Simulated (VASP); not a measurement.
# Na8Cd4Cl15 (a cell with a defect) in VASP: notebook

Na8Cd4Cl15 (a cell with a defect) is run at these levels: HSE06; tasks: single point.

Program: VASP 6.6.1. These are calculated values, not measurements. Logs are shortened: lines on timing, memory, paths and dates and some standing lists are left out, and cuts for length are marked.

## 1. The cell of the first run

The cell holds a defect, 27 atoms: a = 6.983 Å, b = 11.869 Å, c = 7.833 Å, α = 90.00°, β = 90.00°, γ = 90.00°.

## 2. Single point, HSE06

Contents of POSCAR:

```
Na8Cd4Cl15
1.0
    6.9828177200      0.0000000000      0.0000000000
    0.0000000000     11.8686203700      0.0000000000
    0.0000000000      0.0000000000      7.8329796600
Na Cd Cl
8 4 15
Direct
    0.0554971600      0.7122310300      0.2496352900
    0.9089615800      0.2835735000      0.2497121600
    0.4235218000      0.1596853000      0.2497416200
    0.5621799000      0.8029245300      0.2496710100
    0.0788230700      0.7111837000      0.7497158600
    0.9276976500      0.3019483600      0.7497011400
    0.4260115400      0.1999870800      0.7497371700
    0.5654064500      0.8158963400      0.7496918400
    0.5357016500      0.5061566100     -0.0216064200
   -0.0037346300      0.0016448300     -0.0026945700
    0.5358152300      0.5061986900      0.5208624700
   -0.0037751500      0.0016562800      0.5020499300
    0.7399397600      0.5535399200      0.2496454100
    0.1515628200      0.1942954700      0.0051946300
    0.8374028200      0.8100859000     -0.0021293100
    0.6378080800      0.3078621300      0.0077148200
    0.3435921300      0.6796995800      0.0096873700
    0.2316127200      0.9334737200      0.2496911700
    0.7666304300      0.0614685000      0.2497268600
    0.7784641700      0.5628670600      0.7497025400
    0.2855463500      0.4335301500      0.7496755600
    0.1515993700      0.1943069500      0.4942482600
    0.8373965200      0.8100630500      0.5014817100
    0.6378176500      0.3078720500      0.4916633600
    0.3435768500      0.6796532200      0.4896694800
    0.2307931400      0.9342067000      0.7496527000
    0.7664104100      0.0713619200      0.7497119500
```

Contents of INCAR.step1:

```
ALGO     = Normal         # electronic algorithm
EDIFF    = 1E-5           # SCF threshold, eV
ENCUT    = 520            # plane-wave cutoff, eV
GGA      = PE             # functional
ISIF     = 2              # what is computed and relaxed
ISMEAR   = 0              # smearing method
LASPH    = T              # aspherical terms in the spheres
LREAL    = Auto         
LUSENCCL = F            
LWAVE    = T              # write WAVECAR
NBANDS   = 124            # bands
NELECT   = 208.0        
NELM     = 60             # most SCF steps
PREC     = Accurate       # precision mode
SIGMA    = 0.01           # smearing width, eV
```

Contents of INCAR.step2:

```
ALGO     = Normal         # electronic algorithm
EDIFF    = 1E-6           # SCF threshold, eV
ENCUT    = 520            # plane-wave cutoff, eV
GGA      = PE             # functional
HFSCREEN = 0.2079         # screening, 1/A
ISIF     = 2              # what is computed and relaxed
ISMEAR   = 0              # smearing method
ISTART   = 1            
LASPH    = T              # aspherical terms in the spheres
LCHARG   = T              # write CHGCAR
LELF     = T              # ELF
LHFCALC  = T              # exact exchange
LREAL    = Auto         
LUSENCCL = F            
LVHAR    = T            
LWAVE    = F              # write WAVECAR
NBANDS   = 124            # bands
NELECT   = 208.0        
NELM     = 60             # most SCF steps
PREC     = Accurate       # precision mode
PRECFOCK = Fast         
SIGMA    = 0.01           # smearing width, eV
```

Contents of KPOINTS:

```
k-points
0
Gamma
  1 1 1
```

Potentials or basis: VASP PAW PBE potentials, release 64 (Na_pv, Cd, Cl).

Run with:

```bash
cat potpaw_PBE.64/Na_pv/POTCAR potpaw_PBE.64/Cd/POTCAR potpaw_PBE.64/Cl/POTCAR > POTCAR
cp INCAR.step1 INCAR
mpirun -np 1 vasp_gam > vasp.out
cp INCAR.step2 INCAR
mpirun -np 1 vasp_gam > vasp.out
```

OUTCAR:

```text
EDIFF = 1E-6
   ENCUT = 520
   GGA = PE
   HFSCREEN = 0.2079
   ISIF = 2
   ISMEAR = 0
   ISTART = 1
   LASPH = T
   LHFCALC = T
   LREAL = Auto
   NELECT = 208.0
   NELM = 60
   PREC = Accurate
   PRECFOCK = Fast

 ion  position               nearest neighbor table
   1  0.055  0.712  0.250-
   2  0.909  0.284  0.250-  24 2.69  16 2.69
   3  0.424  0.160  0.250-  19 2.66  22 2.73  14 2.73
   4  0.562  0.803  0.250-
   5  0.079  0.711  0.750-
   6  0.928  0.302  0.750-
   7  0.426  0.200  0.750-
   8  0.565  0.816  0.750-  15 2.72  23 2.72  26 2.73
   9  0.536  0.506  0.978-  16 2.47  17 2.47  20 2.56  13 2.62  21 2.65  11 3.58
  10  0.996  0.002  0.997-  15 2.53  14 2.53  19 2.64  27 2.65  26 2.66  18 2.70
  11  0.536  0.506  0.521-  25 2.47  24 2.47  20 2.56  13 2.62  21 2.65   9 3.58
  12  0.996  0.002  0.502-  23 2.53  22 2.53  19 2.64  27 2.65  26 2.66  18 2.70
  13  0.740  0.554  0.250-  11 2.62   9 2.62
  14  0.152  0.194  0.005-  10 2.53   3 2.73
  15  0.837  0.810  0.998-  10 2.53   8 2.72
  16  0.638  0.308  0.008-   9 2.47   2 2.69
  17  0.344  0.680  0.010-   9 2.47
  18  0.232  0.933  0.250-  10 2.70  12 2.70
  19  0.767  0.061  0.250-  12 2.64  10 2.64   3 2.66
  20  0.778  0.563  0.750-   9 2.56  11 2.56
  21  0.286  0.434  0.750-   9 2.65  11 2.65
  22  0.152  0.194  0.494-  12 2.53   3 2.73
  23  0.837  0.810  0.501-  12 2.53   8 2.72
  24  0.638  0.308  0.492-  11 2.47   2 2.69
  25  0.344  0.680  0.490-  11 2.47
  26  0.231  0.934  0.750-  12 2.66  10 2.66   8 2.73
  27  0.766  0.071  0.750-  10 2.65  12 2.65

  LATTYP: Found a simple orthorhombic cell.
 ALAT       =     6.9828177200
 B/A-ratio  =     1.1217505560
 C/A-ratio  =     1.6996892724

  Lattice vectors:

 A1 = (  -6.9828177200,   0.0000000000,   0.0000000000)
 A2 = (   0.0000000000,   0.0000000000,   7.8329796600)
 A3 = (   0.0000000000,  11.8686203700,   0.0000000000)

Analysis of symmetry for initial positions (statically):
=====================================================================
 Subroutine PRICEL returns:
 Original cell was already a primitive cell.

 Routine SETGRP: Setting up the symmetry group for a
 simple orthorhombic supercell.

 Subroutine GETGRP returns: Found  1 space group operations
 (whereof  1 operations were pure point group operations)
 out of a pool of  8 trial point group operations.

The static configuration has the point symmetry C_1 .

Analysis of symmetry for dynamics (positions and initial velocities):
=====================================================================
 Subroutine PRICEL returns:
 Original cell was already a primitive cell.

 Routine SETGRP: Setting up the symmetry group for a
 simple orthorhombic supercell.

 Subroutine GETGRP returns: Found  1 space group operations
 (whereof  1 operations were pure point group operations)
 out of a pool of  8 trial point group operations.

The dynamic configuration has the point symmetry C_1 .

 Subroutine INISYM returns: Found  1 space group operations
 (whereof  1 operations are pure point group operations),
 and found     1 'primitive' translations

----------------------------------------------------------------------------------------

                                     Primitive cell

  volume of cell :     649.1693

  direct lattice vectors                    reciprocal lattice vectors
     6.982817720  0.000000000  0.000000000     0.143208664  0.000000000  0.000000000
     0.000000000 11.868620370  0.000000000     0.000000000  0.084255791  0.000000000
     0.000000000  0.000000000  7.832979660     0.000000000  0.000000000  0.127665339

  length of vectors
     6.982817720 11.868620370  7.832979660     0.143208664  0.084255791  0.127665339

  position of ions in fractional coordinates (direct lattice)
     0.055497160  0.712231030  0.249635290
     0.908961580  0.283573500  0.249712160
     0.423521800  0.159685300  0.249741620
     0.562179900  0.802924530  0.249671010
     0.078823070  0.711183700  0.749715860
     0.927697650  0.301948360  0.749701140
[... 19 lines left out ...]
     0.230793140  0.934206700  0.749652700
     0.766410410  0.071361920  0.749711950

  ion indices of the primitive-cell ions
   primitive index   ion index
                 1           1
                 2           2
                 3           3
                 4           4
                 5           5
                 6           6
[... 19 lines left out ...]
                26          26
                27          27

----------------------------------------------------------------------------------------

 KPOINTS: k-points

Automatic generation of k-mesh.
 Grid dimensions read from file:
 generate k-points for:    1    1    1

 Generating k-lattice:

  Cartesian coordinates                     Fractional coordinates (reciprocal lattice)
     0.143208664  0.000000000  0.000000000     1.000000000  0.000000000  0.000000000
     0.000000000  0.084255791  0.000000000     0.000000000  1.000000000  0.000000000
     0.000000000  0.000000000  0.127665339     0.000000000  0.000000000  1.000000000

  Length of vectors
     0.143208664  0.084255791  0.127665339

  Shift w.r.t. Gamma in fractional coordinates (k-lattice)
     0.000000000  0.000000000  0.000000000

 Subroutine IBZKPT returns following result:
 ===========================================

 Found      1 irreducible k-points:

 Following reciprocal coordinates:
            Coordinates               Weight
  0.000000  0.000000  0.000000      1.000000
   k-points           NKPTS =      1   k-points in BZ     NKDIM =      1   number of bands    NBANDS=    124
   number of dos      NEDOS =    301   number of ions     NIONS =     27
   total plane-waves  NPLWV = 291600
   dimension x,y,z NGX =    54 NGY =   90 NGZ =   60
   dimension x,y,z NGXF=   108 NGYF=  180 NGZF=  120
   ions per type =               8   4  15
   NGX,Y,Z   is equivalent  to a cutoff of  12.86, 12.61, 12.73 a.u.
   NGXF,Y,Z  is equivalent  to a cutoff of  25.71, 25.21, 25.47 a.u.
 SYSTEM =  unknown system
   PREC   = accura    normal or accurate (medium, high low for compatibility)
   ISTART =      1    job   : 0-new  1-cont  2-samecut
   ICHARG =      0    charge: 1-file 2-atom 10-const
   ISPIN  =      1    spin polarized calculation?
   LNONCOLLINEAR =      F non collinear calculations
   LSORBIT =      F    spin-orbit coupling
   LASPH  =      T    aspherical Exc in radial PAW
   ENCUT  =  520.0 eV  38.22 Ry    6.18 a.u.  12.98 22.07 14.56*2*pi/ulx,y,z
   NELM   =     60;   NELMIN=  2; NELMDL=  0     # of ELM steps
   EDIFF  = 0.1E-05   stopping-criterion for ELM
   LREAL  =      T    real-space projection
   EDIFFG = 0.1E-04   stopping-criterion for IOM
   NSW    =      0    number of steps for IOM
   IBRION =     -1    ionic relax: 0-MD 1-quasi-New 2-CG
   NFREE  =      0    steps in history (QN), initial steepest desc. (CG)
   ISIF   =      2    stress and relaxation
   ISYM   =      3    0-nonsym 1-usesym 2-fastsym
   POTIM  = 0.5000    time-step for ionic-motion
   TEBEG  =    0.0;   TEEND  =   0.0 temperature during run
   PSTRESS=    0.0 pullay stress
   NELECT =     208.0000    total number of electrons
   NUPDOWN=      -1.0000    fix difference up-down
   EMIN   =  10.00;   EMAX   =-10.00  energy-range for DOS
   EFERMI =   0.00;   METHOD = LEGACY
   ISMEAR =     0;   SIGMA  =   0.01  broadening in eV -4-tet -1-fermi 0-gaus
   EFERMI_NEDOS =   21; number of points for ismear=-14 and -15
   IALGO  =     38    algorithm
   IMIX   =      1    mixing-type and parameters
     AMIX     =   0.40;   BMIX     =  1.00
     AMIX_MAG =   1.60;   BMIX_MAG =  1.00
  volume/ion in A,a.u.               =      24.04       162.25
  Fermi-wavevector in a.u.,A,eV,Ry     =   1.120237  2.116941 17.074376  1.254931
  Thomas-Fermi vector in A             =   2.256882
   LORBIT       =      0    0 simple, 1 ext, 2 COOP (PROOUT), +10 PAW based schemes
   GGA     = PE    functional components
   LHFCALC =     T    Hartree Fock is set to
   PRECFOCK=fast      Normal, Fast or Accurate (Low or Medium for compatibility)
   ENCUT4O =  -1.0   cutoff for four orbital integrals eV
   NKREDX  =     1    reduce k-point grid by
   NKREDY  =     1    reduce k-point grid by
   NKREDZ  =     1    reduce k-point grid by
   AEXX    =    0.2500 exact exchange contribution
   HFSCREEN=    0.2079 screening length (either q_TF or 0.3 A-1)
   HFSCREENC=   0.2079 screening length for correlation (either q_TF or 0.3 A-1)
   ENCUTFOCK=  -1.0 apply spherical cutoff to Coloumb kernel
   IVDW    =     0    specifies the selected vdW correction
   LEPSILON=     F    determine dielectric tensor
   LRPA    =     F    only Hartree local field effects (RPA)
 non-spin polarized calculation
 Gauss-broadening in eV      SIGMA  =   0.01
  energy-cutoff  :      520.00
  volume of cell :      649.17
 maximum number of plane-waves:      8749
 NGX is ok and might be reduce to    50
  NGX = 28; NGY = 48; NGZ = 30

 number of electron     208.0000055 magnetization

 Free energy of the ion-electron system (eV)
  ---------------------------------------------------
  ext. energy  EPLUGINS =         0.00000000
  ---------------------------------------------------
  free energy    TOTEN  =       -98.64896135 eV

  energy without entropy =      -98.64896135  energy(sigma->0) =      -98.64896135

 E-fermi :  -1.1253     XC(G=0):  -6.8236

 val. band max:       -1.1968057001   @ k =   0.0000   0.0000   0.0000
 cond. band min:       3.7172060140   @ k =   0.0000   0.0000   0.0000
 fundamental gap:      4.9140117142
 Fermi energy:        -1.1253205640

 k-point     1 :       0.0000    0.0000    0.0000
  band No.  band energies     occupation
      1     -24.8200      2.00000
      2     -24.8170      2.00000
      3     -24.8102      2.00000
      4     -24.7652      2.00000
      5     -24.7652      2.00000
      6     -24.7558      2.00000
[... 108 lines left out ...]
    115       7.4964      0.00000
    116       7.5612      0.00000
 [bands above 116 left out]

------------------------ aborting loop because EDIFF is reached ----------------------------------------

  FORCE on cell =-STRESS in cart. coord.  units (eV):
  Direction    XX          YY          ZZ          XY          YZ          ZX
  --------------------------------------------------------------------------------------
  -------------------------------------------------------------------------------------
  Total       -1.4008830      3.6662013      7.2119037     -0.5735409     -0.0018481     -0.0062082
  in kB       -3.4574388      9.0483407     17.7992850     -1.4155234     -0.0045612     -0.0153222
  external PRESSURE =       7.7967290 kB  Pullay stress =       0.0000000 kB

 VOLUME and BASIS-vectors are now :
 -----------------------------------------------------------------------------
  energy-cutoff  :      520.00
  volume of cell :      649.17
      direct lattice vectors                 reciprocal lattice vectors
     6.982817720  0.000000000  0.000000000     0.143208664  0.000000000  0.000000000
     0.000000000 11.868620370  0.000000000     0.000000000  0.084255791  0.000000000
     0.000000000  0.000000000  7.832979660     0.000000000  0.000000000  0.127665339

 POSITION                                       TOTAL-FORCE (eV/Angst)
 -----------------------------------------------------------------------------------
      0.38753      8.45320      1.95539        -0.005983     -0.023228      0.001139
      6.34711      3.36563      1.95599         0.006505      0.017757     -0.000048
      2.95738      1.89524      1.95622         0.008022      0.010421     -0.000192
      3.92560      9.52961      1.95567         0.001464      0.013607      0.000523
      0.55041      8.44077      5.87251        -0.000998     -0.014822     -0.000651
      6.47794      3.58371      5.87239         0.006606      0.010295      0.000167
[... 19 lines left out ...]
      1.61159     11.08774      5.87201         0.154674     -0.023238      0.000191
      5.35170      0.84697      5.87248        -0.149151      0.020255     -0.000119
 -----------------------------------------------------------------------------------
    total drift:                                0.000397      0.000349     -0.000411

  FREE ENERGIE OF THE ION-ELECTRON SYSTEM (eV)
  ---------------------------------------------------
  free  energy   TOTEN  =       -98.6489613517 eV

  energy  without entropy=      -98.6489613517  energy(sigma->0) =      -98.64896135
```

It took 2.7 min on 1 × NVIDIA H100 80GB with 1 thread of AMD EPYC 7R13 (Zen 3), shared host; peak memory 1.5 GiB.

What came out:

```
Free energy   : -98.6490 eV
Largest force : 0.168 eV/Å
```

Forces on the atoms (eV/Å):
```
Na  -0.006 -0.023  0.001
Na   0.007  0.018  0.000
Na   0.008  0.010  0.000
Na   0.001  0.014  0.001
Na  -0.001 -0.015 -0.001
Na   0.007  0.010  0.000
Na   0.013 -0.004  0.000
Na  -0.012  0.012  0.000
Cd  -0.020 -0.012  0.065
Cd   0.001 -0.008 -0.010
Cd  -0.020 -0.015 -0.063
Cd   0.001 -0.008  0.011
Cl   0.153  0.031 -0.001
Cl   0.072  0.146  0.016
Cl  -0.073 -0.106 -0.001
Cl   0.043 -0.144  0.032
Cl  -0.107  0.105  0.002
Cl   0.143 -0.018  0.000
Cl  -0.151  0.013 -0.001
Cl   0.168  0.012  0.000
Cl  -0.164 -0.021 -0.001
Cl   0.071  0.146 -0.016
Cl  -0.073 -0.106  0.001
Cl   0.043 -0.143 -0.031
Cl  -0.109  0.107 -0.003
Cl   0.155 -0.023  0.000
Cl  -0.149  0.020  0.000
```

Caveat: the k points lie up to 0.90 Å⁻¹ apart, too coarse for converged energies, forces and pressures; the cell carries a net charge on a neutralising background, which shifts energy and pressure; the cell is charged against a uniform background, so pressure and absolute levels hang on convention; the PAW data sets were made with another functional, which shifts forces and pressure a little.

## 3. Single point, HSE06

Contents of POSCAR:

```
Na8Cd4Cl15
1.0
    6.9828177200      0.0000000000      0.0000000000
    0.0000000000     11.8686203700      0.0000000000
    0.0000000000      0.0000000000      7.8329796600
Na Cd Cl
8 4 15
Direct
    0.0855757700      0.7236482300      0.2503134200
    0.9393277600      0.2938545200      0.2502867600
    0.4329599200      0.2037838500      0.2503186700
    0.5721539700      0.8459652200      0.2502783800
    0.0682092900      0.7042207200      0.7502993500
    0.9164077600      0.2943937300      0.7503331800
    0.4301111000      0.1890825000      0.7503029700
    0.5682572900      0.8059700500      0.7503185500
    0.4583913800      0.4998070500     -0.0207808100
   -0.0009313300      0.0045129900     -0.0021777500
    0.4584043200      0.4997480400      0.5212302600
   -0.0009675700      0.0044635900      0.5026843000
    0.2555256200      0.4511947200      0.2502670200
    0.1580250500      0.1959739700     -0.0019416500
    0.8434275400      0.8120146200      0.0053031400
    0.6509988000      0.3263361600      0.0092497200
    0.3578176100      0.6984045400      0.0097225800
    0.2297068900      0.9458480600      0.2502282300
    0.7641069800      0.0732744600      0.2503221900
    0.7076264600      0.5733084600      0.7502223300
    0.2138147900      0.4454252500      0.7502044700
    0.1579661400      0.1959279900      0.5025397900
    0.8433595600      0.8119702000      0.4953244300
    0.6510371400      0.3262381200      0.4914292700
    0.3578856400      0.6983845000      0.4908615200
    0.2283107500      0.9341257600      0.7502693400
    0.7642145000      0.0714212200      0.7502648100
```

Contents of INCAR.step1:

```
ALGO = Normal ; EDIFF = 1E-5
ENCUT = 520 ; GGA = PE
ISIF = 2 ; ISMEAR = 0
LASPH = True ; LREAL = Auto
LUSENCCL = False ; LWAVE = True
NBANDS = 124 ; NELECT = 208.0
NELM = 100 ; PREC = Accurate
SIGMA = 0.01
```

Contents of INCAR.step2:

```
ALGO = Normal ; EDIFF = 1E-6
ENCUT = 520 ; GGA = PE
HFSCREEN = 0.2079 ; ISIF = 2
ISMEAR = 0 ; ISTART = 1
LASPH = True ; LCHARG = True
LELF = True ; LHFCALC = True
LREAL = Auto ; LUSENCCL = False
LVHAR = True ; LWAVE = False
NBANDS = 124 ; NELECT = 208.0
NELM = 100 ; PREC = Accurate
PRECFOCK = Fast ; SIGMA = 0.01
```

KPOINTS is that of step 2.

Potentials or basis: VASP PAW PBE potentials, release 64 (Na_pv, Cd, Cl).

Run with:

```bash
cat potpaw_PBE.64/Na_pv/POTCAR potpaw_PBE.64/Cd/POTCAR potpaw_PBE.64/Cl/POTCAR > POTCAR
cp INCAR.step1 INCAR
mpirun -np 1 vasp_gam > vasp.out
cp INCAR.step2 INCAR
mpirun -np 1 vasp_gam > vasp.out
```

Run time: 2.4 min. Hardware: 1 × NVIDIA H100 80GB with 1 thread of AMD EPYC 7R13 (Zen 3), shared host; peak memory 1.5 GiB.

Results (log left out):

* Free energy: -98.6494 eV
* Largest force: 0.165 eV/Å

Forces on the atoms (eV/Å):
```
Na  -0.002 -0.014  0.000
Na   0.001  0.018  0.000
Na  -0.001 -0.020  0.000
Na  -0.018 -0.005  0.000
Na  -0.013 -0.019  0.000
Na   0.008  0.021  0.000
Na   0.010 -0.010 -0.001
Na  -0.006  0.002  0.000
Cd   0.020  0.017  0.040
Cd  -0.004  0.009  0.000
Cd   0.022  0.017 -0.040
Cd  -0.002  0.009  0.001
Cl  -0.155 -0.028 -0.001
Cl   0.070  0.117 -0.007
Cl  -0.064 -0.146  0.027
Cl   0.112 -0.104  0.011
Cl  -0.053  0.137  0.031
Cl   0.143 -0.031  0.001
Cl  -0.141  0.011 -0.001
Cl   0.165  0.017  0.001
Cl  -0.162 -0.014  0.002
Cl   0.071  0.117  0.006
Cl  -0.063 -0.144 -0.029
Cl   0.110 -0.102 -0.011
Cl  -0.054  0.137 -0.032
Cl   0.158 -0.017  0.000
Cl  -0.152  0.024  0.001
```

Levels at points of the mesh, in eV from the Fermi level:
| k point | band 100 | band 101 | band 102 | band 103 | band 104 | band 105 | band 106 | band 107 | band 108 | band 109 |
| --- | --- | --- | --- | --- | --- | --- | --- | --- | --- | --- |
| (0.00, 0.00, 0.00) | -0.60 | -0.47 | -0.35 | -0.21 | -0.10 | 4.81 | 6.17 | 6.19 | 6.75 | 7.06 |

Caveat: the k points lie up to 0.90 Å⁻¹ apart, too coarse for converged energies, forces and pressures; the cell carries a net charge on a neutralising background, which shifts energy and pressure; the cell is charged against a uniform background, so pressure and absolute levels hang on convention; the PAW data sets were made with another functional, which shifts forces and pressure a little.

(Part 1 of 2 ends here.)
